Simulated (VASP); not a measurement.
# H4BrN (P-43m) in VASP: further runs

The runs below take H4BrN through single point, relaxation of cell and atoms, with r2SCAN.

All numbers are computed with VASP 6.6.1; they aren't measurements. Logs are shortened: lines on timing, memory, paths and dates and some standing lists are left out, and cuts for length are marked.

### 1 The cell of the first run

Symmetry: P-43m, No. 215, cubic system. Conventional cell: a = 4.026 Å, b = 4.026 Å, c = 4.026 Å, α = 90.00°, β = 90.00°, γ = 90.00°. Within 1.4 Å of H (site symmetry 3m) lie 1 N at 1.03 Å. Within 3.3 Å of Br (site symmetry -43m) lie 16 H at 2.46 to 3.29 Å. N (site symmetry -43m) has 4 H at 1.03 Å within 1.4 Å.

### 2 Single point, r2SCAN

Input file POSCAR:

```
H4BrN
1.0
    4.0261985800      0.0000000000      0.0000000000
    0.0000000000      4.0261985800      0.0000000000
    0.0000000000      0.0000000000      4.0261985800
H Br N
4 1 1
Direct
    0.1479093700      0.1479093700      0.1479093700
    0.1479093700      0.8520906300      0.8520906300
    0.8520906300      0.8520906300      0.1479093700
    0.8520906300      0.1479093700      0.8520906300
    0.5000000000      0.5000000000      0.5000000000
    0.0000000000      0.0000000000      0.0000000000
```

Input file INCAR.step1:

```
SYSTEM = H4BrN
PREC = Accurate ; ENCUT = 520
ISMEAR = -1 ; SIGMA = 0.02
LREAL = .FALSE. ; LASPH = .TRUE.
NELM = 60 ; NBANDS = 17
GGA = PE ; ALGO = Normal
EDIFF = 1E-4 ; LWAVE = .TRUE.
LCHARG = .FALSE.
```

Input file INCAR.step2:

```
SYSTEM = H4BrN
PREC = Accurate ; ENCUT = 520
EDIFF = 1E-7 ; ISMEAR = -1
SIGMA = 0.02 ; LREAL = .FALSE.
LASPH = .TRUE. ; NELM = 60
ALGO = Normal ; ISIF = 2
LWAVE = .FALSE. ; LCHARG = .FALSE.
METAGGA = R2SCAN ; LMIXTAU = .TRUE.
NBANDS = 17 ; ISTART = 1
```

Input file KPOINTS:

```
regular mesh
0
G
  8 8 8
  0 0 0
```

Potentials or basis: VASP PAW PBE potentials, release 64 (H, Br, N).

Launch:

```sh
$ cat potpaw_PBE.64/H/POTCAR potpaw_PBE.64/Br/POTCAR potpaw_PBE.64/N/POTCAR > POTCAR
$ cp INCAR.step1 INCAR
$ mpirun -np 1 vasp_std > vasp.out
$ cp INCAR.step2 INCAR
$ mpirun -np 1 vasp_std > vasp.out
```

OUTCAR:

```text
SYSTEM = H4BrN
   PREC = Accurate
   ENCUT = 520
   EDIFF = 1E-7
   ISMEAR = -1
   LREAL = .FALSE.
   LASPH = .TRUE.
   NELM = 60
   ISIF = 2
   METAGGA = R2SCAN
   ISTART = 1

 ion  position               nearest neighbor table
   1  0.148  0.148  0.148-   6 1.03
   2  0.148  0.852  0.852-   6 1.03
   3  0.852  0.852  0.148-   6 1.03
   4  0.852  0.148  0.852-   6 1.03
   5  0.500  0.500  0.500-
   6  0.000  0.000  0.000-   1 1.03   2 1.03   3 1.03   4 1.03

  LATTYP: Found a simple cubic cell.
 ALAT       =     4.0261985800

  Lattice vectors:

 A1 = (   4.0261985800,   0.0000000000,   0.0000000000)
 A2 = (   0.0000000000,   4.0261985800,   0.0000000000)
 A3 = (   0.0000000000,   0.0000000000,   4.0261985800)

Analysis of symmetry for initial positions (statically):
=====================================================================
 Subroutine PRICEL returns:
 Original cell was already a primitive cell.

 Routine SETGRP: Setting up the symmetry group for a
 simple cubic supercell.

 Subroutine GETGRP returns: Found 24 space group operations
 (whereof 24 operations were pure point group operations)
 out of a pool of 48 trial point group operations.

The static configuration has the point symmetry T_d .

Analysis of symmetry for dynamics (positions and initial velocities):
=====================================================================
 Subroutine PRICEL returns:
 Original cell was already a primitive cell.

 Routine SETGRP: Setting up the symmetry group for a
 simple cubic supercell.

 Subroutine GETGRP returns: Found 24 space group operations
 (whereof 24 operations were pure point group operations)
 out of a pool of 48 trial point group operations.

The dynamic configuration has the point symmetry T_d .

 Subroutine INISYM returns: Found 24 space group operations
 (whereof 24 operations are pure point group operations),
 and found     1 'primitive' translations

----------------------------------------------------------------------------------------

                                     Primitive cell

  volume of cell :      65.2658

  direct lattice vectors                    reciprocal lattice vectors
     4.026198580  0.000000000  0.000000000     0.248373243  0.000000000  0.000000000
     0.000000000  4.026198580  0.000000000     0.000000000  0.248373243  0.000000000
     0.000000000  0.000000000  4.026198580     0.000000000  0.000000000  0.248373243

  length of vectors
     4.026198580  4.026198580  4.026198580     0.248373243  0.248373243  0.248373243

  position of ions in fractional coordinates (direct lattice)
     0.147909370  0.147909370  0.147909370
     0.147909370  0.852090630  0.852090630
     0.852090630  0.852090630  0.147909370
     0.852090630  0.147909370  0.852090630
     0.500000000  0.500000000  0.500000000
     0.000000000  0.000000000  0.000000000

  ion indices of the primitive-cell ions
   primitive index   ion index
                 1           1
                 2           2
                 3           3
                 4           4
                 5           5
                 6           6

----------------------------------------------------------------------------------------

 KPOINTS: regular mesh

Automatic generation of k-mesh.
 Grid dimensions read from file:
 generate k-points for:    8    8    8

 Generating k-lattice:

  Cartesian coordinates                     Fractional coordinates (reciprocal lattice)
     0.031046655  0.000000000  0.000000000     0.125000000  0.000000000  0.000000000
     0.000000000  0.031046655  0.000000000     0.000000000  0.125000000  0.000000000
     0.000000000  0.000000000  0.031046655     0.000000000  0.000000000  0.125000000

  Length of vectors
     0.031046655  0.031046655  0.031046655

  Shift w.r.t. Gamma in fractional coordinates (k-lattice)
     0.000000000  0.000000000  0.000000000

 Subroutine IBZKPT returns following result:
 ===========================================

 Found     35 irreducible k-points:

 Following reciprocal coordinates:
            Coordinates               Weight
  0.000000  0.000000  0.000000      1.000000
  0.125000  0.000000  0.000000      6.000000
  0.250000  0.000000  0.000000      6.000000
  0.375000  0.000000  0.000000      6.000000
  0.500000  0.000000  0.000000      3.000000
  0.125000  0.125000  0.000000     12.000000
[... 16 lines left out ...]
  0.375000  0.375000  0.125000     24.000000
  0.500000  0.375000  0.125000     24.000000
 [... further k-points ...]
   k-points           NKPTS =     35   k-points in BZ     NKDIM =     35   number of bands    NBANDS=     17
   number of dos      NEDOS =    301   number of ions     NIONS =      6
   total plane-waves  NPLWV =  27000
   dimension x,y,z NGX =    30 NGY =   30 NGZ =   30
   dimension x,y,z NGXF=    60 NGYF=   60 NGZF=   60
   ions per type =               4   1   1
   NGX,Y,Z   is equivalent  to a cutoff of  12.39, 12.39, 12.39 a.u.
   NGXF,Y,Z  is equivalent  to a cutoff of  24.77, 24.77, 24.77 a.u.
 SYSTEM =  H4BrN
   PREC   = accura    normal or accurate (medium, high low for compatibility)
   ISTART =      1    job   : 0-new  1-cont  2-samecut
   ICHARG =      0    charge: 1-file 2-atom 10-const
   ISPIN  =      1    spin polarized calculation?
   LNONCOLLINEAR =      F non collinear calculations
   LSORBIT =      F    spin-orbit coupling
   LASPH  =      T    aspherical Exc in radial PAW
   ENCUT  =  520.0 eV  38.22 Ry    6.18 a.u.   7.49  7.49  7.49*2*pi/ulx,y,z
   NELM   =     60;   NELMIN=  2; NELMDL=  0     # of ELM steps
   EDIFF  = 0.1E-06   stopping-criterion for ELM
   LREAL  =      F    real-space projection
   EDIFFG = 0.1E-05   stopping-criterion for IOM
   NSW    =      0    number of steps for IOM
   IBRION =     -1    ionic relax: 0-MD 1-quasi-New 2-CG
   NFREE  =      0    steps in history (QN), initial steepest desc. (CG)
   ISIF   =      2    stress and relaxation
   ISYM   =      2    0-nonsym 1-usesym 2-fastsym
   POTIM  = 0.5000    time-step for ionic-motion
   TEBEG  =    0.0;   TEEND  =   0.0 temperature during run
   PSTRESS=    0.0 pullay stress
   NELECT =      16.0000    total number of electrons
   NUPDOWN=      -1.0000    fix difference up-down
   EMIN   =  10.00;   EMAX   =-10.00  energy-range for DOS
   EFERMI =   0.00;   METHOD = LEGACY
   ISMEAR =    -1;   SIGMA  =   0.02  broadening in eV -4-tet -1-fermi 0-gaus
   EFERMI_NEDOS =   21; number of points for ismear=-14 and -15
   IALGO  =     38    algorithm
   IMIX   =      4    mixing-type and parameters
     AMIX     =   0.40;   BMIX     =  1.00
     AMIX_MAG =   1.60;   BMIX_MAG =  1.00
  volume/ion in A,a.u.               =      10.88        73.41
  Fermi-wavevector in a.u.,A,eV,Ry     =   1.024597  1.936207 14.283375  1.049798
  Thomas-Fermi vector in A             =   2.158392
   LORBIT       =      0    0 simple, 1 ext, 2 COOP (PROOUT), +10 PAW based schemes
   METAGGA = R2SCAN    functional components
   LHFCALC =     F    Hartree Fock is set to
   AEXX    =    0.0000 exact exchange contribution
   IVDW    =     0    specifies the selected vdW correction
   LEPSILON=     F    determine dielectric tensor
   LRPA    =     F    only Hartree local field effects (RPA)
 non-spin polarized calculation
  energy-cutoff  :      520.00
  volume of cell :       65.27
 maximum number of plane-waves:      1791
 NGX is ok and might be reduce to    30
   NGX = 15   NGY = 15   NGZ = 15

 number of electron      15.9999988 magnetization

 Free energy of the ion-electron system (eV)
  ---------------------------------------------------
  ext. energy  EPLUGINS =         0.00000000
  ---------------------------------------------------
  free energy    TOTEN  =       -39.70697394 eV

  energy without entropy =      -39.70697394  energy(sigma->0) =      -39.70697394

 E-fermi :  -0.3093     XC(G=0):  -8.5796

 val. band max:       -0.8222534319   @ k =   0.5000   0.5000   0.0000
 cond. band min:       3.9158133260   @ k =   0.0000   0.0000   0.0000
 fundamental gap:      4.7380667580
 Fermi energy:        -0.3093387750

 k-point     1 :       0.0000    0.0000    0.0000
  band No.  band energies     occupation
      1     -20.1766      2.00000
      2     -13.9163      2.00000
      3      -8.6458      2.00000
      4      -8.6458      2.00000
      5      -8.6458      2.00000
      6      -0.9045      2.00000
[... 9 lines left out ...]
     16      14.7130      0.00000
     17      14.7130      0.00000

 k-point     2 :       0.1250    0.0000    0.0000
  band No.  band energies     occupation
      1     -20.1664      2.00000
      2     -13.9208      2.00000
      3      -8.6564      2.00000
      4      -8.6348      2.00000
      5      -8.6347      2.00000
      6      -1.2353      2.00000
[... 9 lines left out ...]
     16      14.0489      0.00000
     17      14.0489      0.00000

 k-point     3 :       0.2500    0.0000    0.0000
  band No.  band energies     occupation
      1     -20.1416      2.00000
      2     -13.9328      2.00000
      3      -8.6763      2.00000
      4      -8.6079      2.00000
      5      -8.6079      2.00000
      6      -1.8939      2.00000
[... 9 lines left out ...]
     16      12.9820      0.00000
     17      12.9820      0.00000

 k-point     4 :       0.3750    0.0000    0.0000
  band No.  band energies     occupation
      1     -20.1165      2.00000
      2     -13.9464      2.00000
      3      -8.6882      2.00000
      4      -8.5808      2.00000
      5      -8.5808      2.00000
      6      -2.4386      2.00000
[... 9 lines left out ...]
     16      12.1605      0.00000
     17      12.1605      0.00000
[... 343 lines left out ...]
      1     -20.0760      2.00000
      2     -13.8274      2.00000
      3      -8.8652      2.00000
      4      -8.7679      2.00000
      5      -8.5758      2.00000
      6      -2.2293      2.00000
[... 9 lines left out ...]
     16      13.0593      0.00000
     17      13.9873      0.00000

 k-point    23 :       0.3750    0.3750    0.1250
  band No.  band energies     occupation
      1     -20.0669      2.00000
      2     -13.7810      2.00000
      3      -8.9278      2.00000
      4      -8.8534      2.00000
      5      -8.5570      2.00000
      6      -1.9690      2.00000
[... 9 lines left out ...]
     16      13.7442      0.00000
     17      14.6590      0.00000

 k-point    24 :       0.5000    0.3750    0.1250
  band No.  band energies     occupation
      1     -20.0595      2.00000
      2     -13.7554      2.00000
      3      -8.9440      2.00000
      4      -8.9169      2.00000
      5      -8.5470      2.00000
      6      -2.0077      2.00000
[... 9 lines left out ...]
     16      13.5349      0.00000
     17      15.2666      0.00000

 [... further k-points ...]

------------------------ aborting loop because EDIFF is reached ----------------------------------------

  FORCE on cell =-STRESS in cart. coord.  units (eV):
  Direction    XX          YY          ZZ          XY          YZ          ZX
  --------------------------------------------------------------------------------------
  -------------------------------------------------------------------------------------
  Total       -0.0141450     -0.0141450     -0.0141450      0.0000000      0.0000000      0.0000000
  in kB       -0.3472375     -0.3472375     -0.3472375      0.0000000      0.0000000      0.0000000
  external PRESSURE =      -0.3472375 kB  Pullay stress =       0.0000000 kB

 VOLUME and BASIS-vectors are now :
 -----------------------------------------------------------------------------
  energy-cutoff  :      520.00
  volume of cell :       65.27
      direct lattice vectors                 reciprocal lattice vectors
     4.026198580  0.000000000  0.000000000     0.248373243  0.000000000  0.000000000
     0.000000000  4.026198580  0.000000000     0.000000000  0.248373243  0.000000000
     0.000000000  0.000000000  4.026198580     0.000000000  0.000000000  0.248373243

 POSITION                                       TOTAL-FORCE (eV/Angst)
 -----------------------------------------------------------------------------------
      0.59551      0.59551      0.59551         0.037547      0.037547      0.037547
      0.59551      3.43069      3.43069         0.037547     -0.037547     -0.037547
      3.43069      3.43069      0.59551        -0.037547     -0.037547      0.037547
      3.43069      0.59551      3.43069        -0.037547      0.037547     -0.037547
      2.01310      2.01310      2.01310         0.000000     -0.000000     -0.000000
      0.00000      0.00000      0.00000        -0.000000     -0.000000     -0.000000
 -----------------------------------------------------------------------------------
    total drift:                               -0.000000     -0.000000      0.000000

  FREE ENERGIE OF THE ION-ELECTRON SYSTEM (eV)
  ---------------------------------------------------
  free  energy   TOTEN  =       -39.7069739424 eV

  energy  without entropy=      -39.7069739424  energy(sigma->0) =      -39.70697394
```

It took 1.8 min on 1 thread of Intel Xeon 6975P-C (Granite Rapids), shared host; peak memory 0.19 GiB.

What came out:

```
Free energy            : -39.7070 eV
Pressure               : 0.0 GPa
Largest force          : 0.065 eV/Å
Band gap on the k mesh : 4.74 eV (least direct gap 4.82 eV)
```

Forces in eV/Å, atoms in the order of the input:
```
H    0.038  0.038  0.038
H    0.038 -0.038 -0.038
H   -0.038 -0.038  0.038
H   -0.038  0.038 -0.038
Br   0.000  0.000  0.000
N    0.000  0.000  0.000
```

Caveat: the PAW data sets were made with another functional, which shifts forces and pressure a little.

### 3 Single point, r2SCAN

POSCAR is that of step 2.

Input file INCAR.step1:

```
  PREC = Accurate
  ENCUT = 520
  ISMEAR = -1
  SIGMA = 0.02
  LREAL = F
  LASPH = T
  NELM = 60
  NBANDS = 17
  GGA = PE
  ALGO = Normal
  EDIFF = 1E-4
  LWAVE = T
  LCHARG = F
```

Input file INCAR.step2:

```
  PREC = Accurate
  ENCUT = 520
  EDIFF = 1E-6
  ISMEAR = -1
  SIGMA = 0.02
  LREAL = F
  LASPH = T
  NELM = 60
  ALGO = Normal
  ISIF = 2
  LWAVE = F
  LCHARG = T
  METAGGA = R2SCAN
  LMIXTAU = T
  LELF = T
  LVHAR = T
  NBANDS = 17
  ISTART = 1
```

Input file KPOINTS:

```
regular mesh
0
Gamma
  8 8 8
```

Potentials or basis: VASP PAW PBE potentials, release 64 (H, Br, N).

Launch:

```sh
$ cat potpaw_PBE.64/H/POTCAR potpaw_PBE.64/Br/POTCAR potpaw_PBE.64/N/POTCAR > POTCAR
$ cp INCAR.step1 INCAR
$ mpirun -np 1 vasp_std > vasp.out
$ cp INCAR.step2 INCAR
$ mpirun -np 1 vasp_std > vasp.out
```

It took 74 s on 1 thread of Intel Xeon 6975P-C (Granite Rapids), shared host; peak memory 0.19 GiB.

The run converged. Its results:

- Free energy: -39.7070 eV
- Pressure: 0.0 GPa
- Largest force: 0.065 eV/Å
- Band gap on the k mesh: 4.74 eV (least direct gap 4.82 eV)

Forces in eV/Å, atoms in the order of the input:
```
H    0.038  0.038  0.038
H    0.038 -0.038 -0.038
H   -0.038 -0.038  0.038
H   -0.038  0.038 -0.038
Br   0.000  0.000  0.000
N    0.000  0.000  0.000
```

Levels at points of the mesh, in eV from the valence-band top:
| k point | band 5 | band 6 | band 7 | band 8 | band 9 | band 10 | band 11 | band 12 |
| --- | --- | --- | --- | --- | --- | --- | --- | --- |
| (0.00, 0.00, 0.00) | -7.82 | -0.08 | -0.08 | -0.08 | 4.74 | 7.52 | 7.52 | 10.42 |
| (0.50, 0.00, 0.00) | -7.75 | -1.82 | -0.20 | -0.20 | 7.69 | 8.65 | 9.63 | 10.07 |
| (0.50, 0.50, 0.00) | -7.66 | -1.04 | -1.04 | 0.00 | 6.15 | 7.21 | 8.68 | 8.68 |
| (0.50, 0.50, 0.50) | -8.03 | -1.40 | -1.40 | -1.40 | 8.45 | 8.45 | 8.45 | 10.84 |

Caveat: the PAW data sets were made with another functional, which shifts forces and pressure a little.

### 4 Single point, r2SCAN

This run uses another cell than the first one, of 11.10 Å³/atom.

Input file POSCAR:

```
H4BrN
1.0
    4.0528629200      0.0000000000      0.0000000000
    0.0000000000      4.0528629200      0.0000000000
    0.0000000000      0.0000000000      4.0528629200
H Br N
4 1 1
Direct
    0.1469629306      0.1469629306      0.1469629306
    0.1469629306      0.8530370694      0.8530370694
    0.8530370694      0.8530370694      0.1469629306
    0.8530370694      0.1469629306      0.8530370694
    0.5000000000      0.5000000000      0.5000000000
    0.0000000000      0.0000000000      0.0000000000
```

Input file INCAR.step1:

```
SYSTEM = H4BrN
ALGO = Normal
EDIFF = 1E-4
ENCUT = 520
GGA = PE
ISMEAR = -1
LASPH = .True.
LCHARG = .False.
LREAL = .False.
LWAVE = .True.
NBANDS = 17
NELM = 100
PREC = Accurate
SIGMA = 0.02
```

Input file INCAR.step2:

```
SYSTEM = H4BrN
ALGO = Normal
EDIFF = 1E-7
ENCUT = 520
ISIF = 2
ISMEAR = -1
ISTART = 1
LASPH = .True.
LCHARG = .False.
LMIXTAU = .True.
LREAL = .False.
LWAVE = .False.
METAGGA = R2SCAN
NBANDS = 17
NELM = 100
PREC = Accurate
SIGMA = 0.02
```

Input file KPOINTS:

```
k-points
0
Gamma
  8 8 8
  0 0 0
```

Launch:

```sh
$ cat potpaw_PBE.64/H/POTCAR potpaw_PBE.64/Br/POTCAR potpaw_PBE.64/N/POTCAR > POTCAR
$ cp INCAR.step1 INCAR
$ mpirun -np 1 vasp_std > vasp.out
$ cp INCAR.step2 INCAR
$ mpirun -np 1 vasp_std > vasp.out
```

Wall time 81 s (1 thread of Intel Xeon 6975P-C (Granite Rapids), shared host); peak memory 0.19 GiB.

Results (log left out):

```yaml
Free_energy: -39.7048 eV
Pressure: -0.5 GPa
Largest_force: 0.056 eV/Å
Band_gap_on_the_k_mesh: 4.65 eV (least direct gap 4.74 eV)
```

Forces on the atoms (eV/Å):
```
H    0.032  0.032  0.032
H    0.032 -0.032 -0.032
H   -0.032 -0.032  0.032
H   -0.032  0.032 -0.032
Br   0.000  0.000  0.000
N    0.000  0.000  0.000
```

Levels at points of the mesh, in eV from the valence-band top:
| k point | band 4 | band 5 | band 6 | band 7 | band 8 | band 9 | band 10 | band 11 | band 12 | band 13 |
| --- | --- | --- | --- | --- | --- | --- | --- | --- | --- | --- |
| (0.00, 0.00, 0.00) | -7.86 | -7.86 | -0.09 | -0.09 | -0.09 | 4.65 | 7.52 | 7.52 | 10.35 | 10.35 |
| (0.50, 0.00, 0.00) | -7.79 | -7.79 | -1.77 | -0.19 | -0.19 | 7.59 | 8.51 | 9.62 | 10.02 | 10.08 |
| (0.50, 0.50, 0.00) | -8.19 | -7.71 | -1.02 | -1.02 | 0.00 | 6.12 | 7.17 | 8.66 | 8.66 | 11.36 |
| (0.50, 0.50, 0.50) | -8.06 | -8.06 | -1.36 | -1.36 | -1.36 | 8.39 | 8.39 | 8.39 | 10.72 | 10.72 |

Caveat: the PAW data sets were made with another functional, which shifts forces and pressure a little. A k mesh can miss the band edges.

[end of part 1 of 2]
